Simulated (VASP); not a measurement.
# ScCu3 (Fm-3m) in VASP: a series of runs

ScCu3 is run at these levels: PBEsol+D3(BJ), BLYP+D3(BJ); tasks: single point.

Program: VASP 6.6.1. These are calculated values, not measurements. Logs are shortened: lines on timing, memory, paths and dates and some standing lists are left out, and cuts for length are marked.

## 1. The cell of the first run

The structure is cubic, space group Fm-3m (No. 225). The conventional cell has a = 5.927 Å, b = 5.927 Å, c = 5.927 Å, α = 90.00°, β = 90.00°, γ = 90.00°. Within 3.4 Å of Sc (site symmetry m-3m) lie 14 Cu at 2.57 to 2.96 Å. Cu (site symmetry m-3m) has 8 Cu at 2.57 Å and 6 Sc at 2.96 Å within 3.4 Å. Cu (site symmetry -43m) has 4 Sc at 2.57 Å and 10 Cu at 2.57 to 2.96 Å within 3.4 Å.

## 2. Single point, PBEsol+D3(BJ)

INCAR reads:

```
SYSTEM = ScCu3
ALGO     = Normal         ! electronic algorithm
EDIFF    = 1E-6           ! SCF threshold, eV
ENCUT    = 600            ! plane-wave cutoff, eV
GGA      = PS             ! functional
GGA_COMPAT= .False.      
ISIF     = 2              ! what is computed and relaxed
ISMEAR   = -1             ! smearing method
IVDW     = 12             ! dispersion correction
LASPH    = .True.         ! aspherical terms in the spheres
LCHARG   = .True.         ! write CHGCAR
LELF     = .True.         ! ELF
LREAL    = .False.        ! projectors in reciprocal space
LVHAR    = .True.       
LWAVE    = .False.        ! write WAVECAR
NBANDS   = 30             ! bands
NELM     = 120            ! most SCF steps
PREC     = Accurate       ! precision mode
SIGMA    = 0.1            ! smearing width, eV
```

KPOINTS reads:

```
k-points
0
Gamma
  6 6 6
  0 0 0
```

POSCAR reads:

```
ScCu3
1.0
    0.0000000000      2.9633153591      2.9633153591
    2.9633153591      0.0000000000      2.9633153591
    2.9633153591      2.9633153591      0.0000000000
Sc Cu
1 3
Direct
    0.0000000000      0.0000000000      0.0000000000
    0.5000000000      0.5000000000      0.5000000000
    0.2500000000      0.2500000000      0.2500000000
    0.7500000000      0.7500000000      0.7500000000
```

Potentials or basis: VASP PAW PBE potentials, release 64 (Sc_sv, Cu).

Launch:

```
$ cat potpaw_PBE.64/Sc_sv/POTCAR potpaw_PBE.64/Cu/POTCAR > POTCAR
$ mpirun -np 1 vasp_std > vasp.out
```

OUTCAR:

```text
SYSTEM = ScCu3
   EDIFF = 1E-6
   ENCUT = 600
   GGA = PS
   ISIF = 2
   ISMEAR = -1
   IVDW = 12
   LASPH = .True.
   LREAL = .False.
   NELM = 120
   PREC = Accurate
 IVDW          = 12

 ion  position               nearest neighbor table
   1  0.000  0.000  0.000-   4 2.57   4 2.57   4 2.57   3 2.57   3 2.57   3 2.57   4 2.57   3 2.57
                             2 2.96   2 2.96   2 2.96   2 2.96   2 2.96   2 2.96
   2  0.500  0.500  0.500-   3 2.57   3 2.57   3 2.57   4 2.57   4 2.57   4 2.57   4 2.57   3 2.57
                             1 2.96   1 2.96   1 2.96   1 2.96   1 2.96   1 2.96
   3  0.250  0.250  0.250-   1 2.57   1 2.57   1 2.57   2 2.57   2 2.57   2 2.57   2 2.57   1 2.57

   4  0.750  0.750  0.750-   2 2.57   2 2.57   2 2.57   1 2.57   1 2.57   1 2.57   2 2.57   1 2.57

  LATTYP: Found a face centered cubic cell.
 ALAT       =     5.9266307182

  Lattice vectors:

 A1 = (   0.0000000000,   2.9633153591,   2.9633153591)
 A2 = (   2.9633153591,   0.0000000000,   2.9633153591)
 A3 = (   2.9633153591,   2.9633153591,   0.0000000000)

Analysis of symmetry for initial positions (statically):
=====================================================================
 Subroutine PRICEL returns:
 Original cell was already a primitive cell.

 Routine SETGRP: Setting up the symmetry group for a
 face centered cubic supercell.

 Subroutine GETGRP returns: Found 48 space group operations
 (whereof 48 operations were pure point group operations)
 out of a pool of 48 trial point group operations.

The static configuration has the point symmetry O_h .

Analysis of symmetry for dynamics (positions and initial velocities):
=====================================================================
 Subroutine PRICEL returns:
 Original cell was already a primitive cell.

 Routine SETGRP: Setting up the symmetry group for a
 face centered cubic supercell.

 Subroutine GETGRP returns: Found 48 space group operations
 (whereof 48 operations were pure point group operations)
 out of a pool of 48 trial point group operations.

The dynamic configuration has the point symmetry O_h .

 Subroutine INISYM returns: Found 48 space group operations
 (whereof 48 operations are pure point group operations),
 and found     1 'primitive' translations

----------------------------------------------------------------------------------------

                                     Primitive cell

  volume of cell :      52.0432

  direct lattice vectors                    reciprocal lattice vectors
     0.000000000  2.963315359  2.963315359    -0.168729932  0.168729932  0.168729932
     2.963315359  0.000000000  2.963315359     0.168729932 -0.168729932  0.168729932
     2.963315359  2.963315359  0.000000000     0.168729932  0.168729932 -0.168729932

  length of vectors
     4.190760770  4.190760770  4.190760770     0.292248816  0.292248816  0.292248816

  position of ions in fractional coordinates (direct lattice)
     0.000000000  0.000000000  0.000000000
     0.500000000  0.500000000  0.500000000
     0.250000000  0.250000000  0.250000000
     0.750000000  0.750000000  0.750000000

  ion indices of the primitive-cell ions
   primitive index   ion index
                 1           1
                 2           2
                 3           3
                 4           4

----------------------------------------------------------------------------------------

 KPOINTS: k-points

Automatic generation of k-mesh.
 Grid dimensions read from file:
 generate k-points for:    6    6    6

 Generating k-lattice:

  Cartesian coordinates                     Fractional coordinates (reciprocal lattice)
    -0.028121655  0.028121655  0.028121655     0.166666667  0.000000000  0.000000000
     0.028121655 -0.028121655  0.028121655     0.000000000  0.166666667  0.000000000
     0.028121655  0.028121655 -0.028121655     0.000000000  0.000000000  0.166666667

  Length of vectors
     0.048708136  0.048708136  0.048708136

  Shift w.r.t. Gamma in fractional coordinates (k-lattice)
     0.000000000  0.000000000  0.000000000

 Subroutine IBZKPT returns following result:
 ===========================================

 Found     16 irreducible k-points:

 Following reciprocal coordinates:
            Coordinates               Weight
  0.000000  0.000000  0.000000      1.000000
  0.166667  0.000000  0.000000      8.000000
  0.333333  0.000000  0.000000      8.000000
  0.500000  0.000000  0.000000      4.000000
  0.166667  0.166667  0.000000      6.000000
  0.333333  0.166667  0.000000     24.000000
[... 8 lines left out ...]
 -0.333333  0.333333  0.166667     24.000000
 -0.333333  0.500000  0.166667     12.000000
   k-points           NKPTS =     16   k-points in BZ     NKDIM =     16   number of bands    NBANDS=     30
   number of dos      NEDOS =    301   number of ions     NIONS =      4
   total plane-waves  NPLWV =  46656
   dimension x,y,z NGX =    36 NGY =   36 NGZ =   36
   dimension x,y,z NGXF=    72 NGYF=   72 NGZF=   72
   ions per type =               1   3
   NGX,Y,Z   is equivalent  to a cutoff of  14.28, 14.28, 14.28 a.u.
   NGXF,Y,Z  is equivalent  to a cutoff of  28.56, 28.56, 28.56 a.u.
 SYSTEM =  ScCu3
   PREC   = accura    normal or accurate (medium, high low for compatibility)
   ISTART =      0    job   : 0-new  1-cont  2-samecut
   ICHARG =      2    charge: 1-file 2-atom 10-const
   ISPIN  =      1    spin polarized calculation?
   LNONCOLLINEAR =      F non collinear calculations
   LSORBIT =      F    spin-orbit coupling
   LASPH  =      T    aspherical Exc in radial PAW
   ENCUT  =  600.0 eV  44.10 Ry    6.64 a.u.   8.37  8.37  8.37*2*pi/ulx,y,z
   NELM   =    120;   NELMIN=  2; NELMDL= -5     # of ELM steps
   EDIFF  = 0.1E-05   stopping-criterion for ELM
   LREAL  =      F    real-space projection
   EDIFFG = 0.1E-04   stopping-criterion for IOM
   NSW    =      0    number of steps for IOM
   IBRION =     -1    ionic relax: 0-MD 1-quasi-New 2-CG
   NFREE  =      0    steps in history (QN), initial steepest desc. (CG)
   ISIF   =      2    stress and relaxation
   ISYM   =      2    0-nonsym 1-usesym 2-fastsym
   POTIM  = 0.5000    time-step for ionic-motion
   TEBEG  =    0.0;   TEEND  =   0.0 temperature during run
   PSTRESS=    0.0 pullay stress
   NELECT =      44.0000    total number of electrons
   NUPDOWN=      -1.0000    fix difference up-down
   EMIN   =  10.00;   EMAX   =-10.00  energy-range for DOS
   EFERMI =   0.00;   METHOD = LEGACY
   ISMEAR =    -1;   SIGMA  =   0.10  broadening in eV -4-tet -1-fermi 0-gaus
   EFERMI_NEDOS =   21; number of points for ismear=-14 and -15
   IALGO  =     38    algorithm
   IMIX   =      4    mixing-type and parameters
     AMIX     =   0.40;   BMIX     =  1.00
     AMIX_MAG =   1.60;   BMIX_MAG =  1.00
  volume/ion in A,a.u.               =      13.01        87.80
  Fermi-wavevector in a.u.,A,eV,Ry     =   1.548001  2.925297 32.603730  2.396307
  Thomas-Fermi vector in A             =   2.653014
   LORBIT       =      0    0 simple, 1 ext, 2 COOP (PROOUT), +10 PAW based schemes
   GGA     = PS    functional components
   LHFCALC =     F    Hartree Fock is set to
   AEXX    =    0.0000 exact exchange contribution
   IVDW    =    12    specifies the selected vdW correction
   LEPSILON=     F    determine dielectric tensor
   LRPA    =     F    only Hartree local field effects (RPA)
 non-spin polarized calculation
  energy-cutoff  :      600.00
  volume of cell :       52.04
 maximum number of plane-waves:      1807
 NGX is ok and might be reduce to    36
   NGX = 17   NGY = 17   NGZ = 17

 number of electron      43.9999979 magnetization

 Free energy of the ion-electron system (eV)
  ---------------------------------------------------
  ext. energy  EPLUGINS =         0.00000000
  ---------------------------------------------------
  free energy    TOTEN  =       -20.07902401 eV

  energy without entropy =      -19.99612290  energy(sigma->0) =      -20.03757346

 E-fermi :   7.1934     XC(G=0): -12.5525

 val. band max:        7.1776721075   @ k =   0.5000   0.5000   0.0000
 cond. band min:       7.1977500997   @ k =   0.5000   0.3333   0.0000
 fundamental gap:      0.0200779922
 Fermi energy:         7.1933615874

 k-point     1 :       0.0000    0.0000    0.0000
  band No.  band energies     occupation
      1     -41.6513      2.00000
      2     -20.4451      2.00000
      3     -20.4451      2.00000
      4     -20.4451      2.00000
      5      -1.3744      2.00000
      6       2.5375      2.00000
[... 22 lines left out ...]
     29      13.0953      0.00000
     30      16.3593      0.00000

 k-point     2 :       0.1667    0.0000    0.0000
  band No.  band energies     occupation
      1     -41.6505      2.00000
      2     -20.4556      2.00000
      3     -20.4464      2.00000
      4     -20.4464      2.00000
      5      -0.9746      2.00000
      6       2.6604      2.00000
[... 22 lines left out ...]
     29      13.6706      0.00000
     30      14.8841      0.00000

 k-point     3 :       0.3333    0.0000    0.0000
  band No.  band energies     occupation
      1     -41.6491      2.00000
      2     -20.4765      2.00000
      3     -20.4490      2.00000
      4     -20.4490      2.00000
      5       0.1335      2.00000
      6       2.9767      2.00000
[... 22 lines left out ...]
     29      13.4702      0.00000
     30      14.6540      0.00000

 k-point     4 :       0.5000    0.0000    0.0000
  band No.  band energies     occupation
      1     -41.6483      2.00000
      2     -20.4869      2.00000
      3     -20.4503      2.00000
      4     -20.4503      2.00000
      5       1.4642      2.00000
      6       1.9610      2.00000
[... 22 lines left out ...]
     29      12.7656      0.00000
     30      14.8802      0.00000

 k-point     5 :       0.1667    0.1667    0.0000
  band No.  band energies     occupation
      1     -41.6503      2.00000
      2     -20.4562      2.00000
      3     -20.4482      2.00000
      4     -20.4482      2.00000
      5      -0.8435      2.00000
      6       2.6879      2.00000
[... 22 lines left out ...]
     29      13.7036      0.00000
     30      14.5171      0.00000
[... 262 lines left out ...]
     29      13.7535      0.00000
     30      14.7795      0.00000

 k-point    14 :       0.5000    0.3333    0.1667
  band No.  band energies     occupation
      1     -41.6481      2.00000
      2     -20.4765      2.00000
      3     -20.4604      2.00000
      4     -20.4532      2.00000
      5       0.9544      2.00000
      6       2.5681      2.00000
[... 22 lines left out ...]
     29      14.6214      0.00000
     30      15.1569      0.00000

 k-point    15 :      -0.3333    0.3333    0.1667
  band No.  band energies     occupation
      1     -41.6476      2.00000
      2     -20.4767      2.00000
      3     -20.4663      2.00000
      4     -20.4551      2.00000
      5       1.8040      2.00000
      6       2.2258      2.00000
[... 22 lines left out ...]
     29      14.5180      0.00000
     30      16.0031      0.00000

 k-point    16 :      -0.3333    0.5000    0.1667
  band No.  band energies     occupation
      1     -41.6474      2.00000
      2     -20.4788      2.00000
      3     -20.4645      2.00000
      4     -20.4581      2.00000
      5       2.0540      2.00000
      6       2.2421      2.00000
[... 22 lines left out ...]
     29      15.0411      0.00000
     30      15.3481      0.00000

------------------------ aborting loop because EDIFF is reached ----------------------------------------

 Edisp (eV)   -2.16740

 E8    (eV) :    -1.4535

  FORCE on cell =-STRESS in cart. coord.  units (eV):
  Direction    XX          YY          ZZ          XY          YZ          ZX
  --------------------------------------------------------------------------------------
  -------------------------------------------------------------------------------------
  Total       0.13004     0.13004     0.13004    -0.00000     0.00000     0.00000
  in kB       4.00340     4.00340     4.00340    -0.00000     0.00000     0.00000
  external pressure =        4.00 kB  Pullay stress =        0.00 kB

 VOLUME and BASIS-vectors are now :
 -----------------------------------------------------------------------------
  energy-cutoff  :      600.00
  volume of cell :       52.04
      direct lattice vectors                 reciprocal lattice vectors
     0.000000000  2.963315359  2.963315359    -0.168729932  0.168729932  0.168729932
     2.963315359  0.000000000  2.963315359     0.168729932 -0.168729932  0.168729932
     2.963315359  2.963315359  0.000000000     0.168729932  0.168729932 -0.168729932

 POSITION                                       TOTAL-FORCE (eV/Angst)
 -----------------------------------------------------------------------------------
      0.00000      0.00000      0.00000         0.000000      0.000000     -0.000000
      2.96332      2.96332      2.96332         0.000000      0.000000     -0.000000
      1.48166      1.48166      1.48166        -0.000000      0.000000      0.000000
      4.44497      4.44497      4.44497         0.000000     -0.000000     -0.000000
 -----------------------------------------------------------------------------------
    total drift:                                0.000000      0.000000      0.000000

  FREE ENERGIE OF THE ION-ELECTRON SYSTEM (eV)
  ---------------------------------------------------
  free  energy   TOTEN  =       -22.2464245850 eV

  energy  without entropy=      -22.1635234696  energy(sigma->0) =      -22.20497403
```

Run time: 38 s. Hardware: 1 thread of Intel Xeon Platinum 8259CL at 2.50GHz (Skylake/Cascade Lake), shared host; peak memory 0.22 GiB.

Results:

* Free energy: -22.2464 eV
* Pressure: 0.4 GPa
* Band gap on the k mesh: zero (bands 22 and 23 overlap by 1.85 eV)
* Dispersion energy per atom: -0.542 eV

Levels at points of the mesh, in eV from the Fermi level:
```
           k point  band 19  band 20  band 21  band 22  band 23  band 24  band 25  band 26
(0.00, 0.00, 0.00)    -2.44    -2.44     0.73     0.73     0.73     2.82     2.82     5.64
(0.50, 0.00, 0.00)    -2.33    -2.33    -1.91     0.31     0.31     2.60     2.61     2.61
(0.50, 0.50, 0.00)    -2.43    -2.03    -1.81    -0.06    -0.06    -0.02     2.66     2.67
```

Caveat: the PAW data sets were made with another functional, which shifts forces and pressure a little.

## 3. Single point, BLYP+D3(BJ)

This run uses another cell than the first one, of 13.28 Å³/atom.

INCAR reads:

```
SYSTEM = ScCu3
PREC = Accurate ; ENCUT = 600
EDIFF = 1E-6 ; ISMEAR = -1
SIGMA = 0.1 ; LREAL = .False.
LASPH = .True. ; NELM = 120
ALGO = Normal ; ISIF = 2
LWAVE = .False. ; LCHARG = .False.
GGA = B5 ; ALDAX = 1.0
AGGAX = 1.0 ; AGGAC = 1.0
ALDAC = 0.0 ; IVDW = 12
VDW_S6 = 1.0 ; VDW_S8 = 2.6996
VDW_A1 = 0.4298 ; VDW_A2 = 4.2359
NBANDS = 30 ; GGA_COMPAT = .False.
```

KPOINTS reads:

```
regular mesh
0
Gamma
  6 6 6
  0 0 0
```

POSCAR reads:

```
ScCu3
1.0
    0.0000000000      2.9837313227      2.9837313227
    2.9837313227      0.0000000000      2.9837313227
    2.9837313227      2.9837313227      0.0000000000
Sc Cu
1 3
Direct
    0.0000000000      0.0000000000      0.0000000000
    0.5000000000      0.5000000000      0.5000000000
    0.2500000000      0.2500000000      0.2500000000
    0.7500000000      0.7500000000      0.7500000000
```

Potentials or basis: VASP PAW PBE potentials, release 64 (Sc_sv, Cu).

Launch:

```
$ cat potpaw_PBE.64/Sc_sv/POTCAR potpaw_PBE.64/Cu/POTCAR > POTCAR
$ mpirun -np 1 vasp_std > vasp.out
```

Wall time 62 s (1 thread of Intel Xeon Platinum 8259CL at 2.50GHz (Skylake/Cascade Lake), shared host); peak memory 0.22 GiB.

The run converged. Its results:

```yaml
Free_energy: -19.9888 eV
Pressure: 0.8 GPa
Band_gap_on_the_k_mesh: zero (bands 22 and 23 overlap by 1.66 eV)
Dispersion_energy_per_atom: -1.304 eV
```

Levels at points of the mesh, in eV from the Fermi level:
```
           k point  band 19  band 20  band 21  band 22  band 23  band 24  band 25  band 26
(0.00, 0.00, 0.00)    -2.54    -2.54     0.64     0.64     0.64     2.62     2.62     5.25
(0.50, 0.00, 0.00)    -2.43    -2.43    -2.00     0.27     0.27     2.41     2.41     2.42
(0.50, 0.50, 0.00)    -2.51    -2.11    -1.91    -0.16     0.06     0.06     2.43     2.43
```

Caveat: the PAW data sets were made with another functional, which shifts forces and pressure a little.
